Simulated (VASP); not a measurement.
# BeTe: G0W0 levels extrapolated to a complete basis

BeTe, F-43m (no. 216), 2 atoms in the cell. PBE, G0W0 extrapolated in the basis; PAW potentials Te_GW, Be_GW (PBE set).

GW scheme: G0W0; Iterations: 1; Response cutoff over orbital cutoff: 0.667; Orbital cutoffs (eV): (300 380 480); Frequency points: 48.

## Input

INCAR.step1:
```
PREC = Accurate
ENCUT = 300
ISMEAR = 0
SIGMA = 0.05
LASPH = True
LREAL = False
GGA = PE
ALGO = Normal
EDIFF = 1E-8
NELM = 150
LWAVE = True
LCHARG = False
```

INCAR.step2, as INCAR.step1 but for:
```
- ALGO = Normal
- NELM = 150
+ ALGO = Exact
+ NELM = 1
+ ISTART = 1
+ NBANDS = 531
+ LOPTICS = True
```

INCAR.step3:
```
PREC = Accurate
ENCUT = 300
ISMEAR = 0
SIGMA = 0.05
LASPH = True
LREAL = False
GGA = PE
ALGO = EVGW0
NBANDS = 532
NBANDSGW = 8
ENCUTGW = 200
NOMEGA = 48
PRECFOCK = Fast
ISTART = 1
LWAVE = False
LCHARG = False
NELMGW = 1
```

INCAR.step4:
```
PREC = Accurate
ENCUT = 380
ISMEAR = 0
SIGMA = 0.05
LASPH = True
LREAL = False
GGA = PE
ALGO = Normal
EDIFF = 1E-8
NELM = 150
LWAVE = True
LCHARG = False
```

INCAR.step5, as INCAR.step4 but for:
```
- ALGO = Normal
- NELM = 150
+ ALGO = Exact
+ NELM = 1
+ ISTART = 1
+ NBANDS = 725
+ LOPTICS = True
```

INCAR.step6:
```
PREC = Accurate
ENCUT = 380
ISMEAR = 0
SIGMA = 0.05
LASPH = True
LREAL = False
GGA = PE
ALGO = EVGW0
NBANDS = 728
NBANDSGW = 8
ENCUTGW = 253
NOMEGA = 48
PRECFOCK = Fast
ISTART = 1
LWAVE = False
LCHARG = False
NELMGW = 1
```

INCAR.step7:
```
PREC = Accurate
ENCUT = 480
ISMEAR = 0
SIGMA = 0.05
LASPH = True
LREAL = False
GGA = PE
ALGO = Normal
EDIFF = 1E-8
NELM = 150
LWAVE = True
LCHARG = False
```

INCAR.step8, as INCAR.step7 but for:
```
- ALGO = Normal
- NELM = 150
+ ALGO = Exact
+ NELM = 1
+ ISTART = 1
+ NBANDS = 1008
+ LOPTICS = True
```

INCAR.step9:
```
PREC = Accurate
ENCUT = 480
ISMEAR = 0
SIGMA = 0.05
LASPH = True
LREAL = False
GGA = PE
ALGO = EVGW0
NBANDS = 1008
NBANDSGW = 8
ENCUTGW = 320
NOMEGA = 48
PRECFOCK = Fast
ISTART = 1
LWAVE = False
LCHARG = False
NELMGW = 1
```

KPOINTS:
```
k-points
0
Gamma
  2 2 2
```

POSCAR:
```
BeTe
1.0
    0.0000000000      2.7700000000      2.7700000000
    2.7700000000      0.0000000000      2.7700000000
    2.7700000000      2.7700000000      0.0000000000
Te Be
1 1
Direct
    0.7500000000      0.7500000000      0.7500000000
    0.0000000000      0.0000000000      0.0000000000
```

Commands (each step's output is kept before the next begins):
```
cat potpaw_PBE.64/Te_GW/POTCAR potpaw_PBE.64/Be_GW/POTCAR > POTCAR
cp INCAR.step1 INCAR
mpirun -np 4 vasp_std > vasp.out
cp INCAR.step2 INCAR
mpirun -np 4 vasp_std > vasp.out
cp INCAR.step3 INCAR
mpirun -np 4 vasp_std > vasp.out
rm WAVECAR CHG WAVEDER
cp INCAR.step4 INCAR
mpirun -np 4 vasp_std > vasp.out
cp INCAR.step5 INCAR
mpirun -np 4 vasp_std > vasp.out
cp INCAR.step6 INCAR
mpirun -np 4 vasp_std > vasp.out
rm WAVECAR CHG WAVEDER
cp INCAR.step7 INCAR
mpirun -np 4 vasp_std > vasp.out
cp INCAR.step8 INCAR
mpirun -np 4 vasp_std > vasp.out
cp INCAR.step9 INCAR
mpirun -np 4 vasp_std > vasp.out
```

## Result

- Gap on the mesh, extrapolated (eV): 2.57
- Gap at the zone centre, extrapolated (eV): 4.55
- Shift of the valence top, extrapolated (eV): -1.03
- Shift of the conduction bottom, extrapolated (eV): -0.21
- Largest miss of the line in the mesh gap (eV): 0.009

Levels against the basis:

| orbital cutoff (eV) | plane waves | bands | gap (eV) | gap at the zone centre (eV) | shift of the valence top (eV) | shift of the conduction bottom (eV) |
|---|---|---|---|---|---|---|
| 300 | 531 | 532 | 2.477 | 4.469 | -0.895 | -0.174 |
| 380 | 725 | 728 | 2.515 | 4.503 | -0.946 | -0.187 |
| 480 | 1008 | 1008 | 2.519 | 4.502 | -0.952 | -0.189 |

Limits: spin-orbit coupling is left out, which can change the gap by several tenths of an eV or more with Te; only the basis is extrapolated, not the mesh; band edges that lie off the 2 × 2 × 2 mesh are missed.

VASP 6.6.1 took 42 s on 4 cores (AMD EPYC 9R45 (Zen 5)), a shared host.
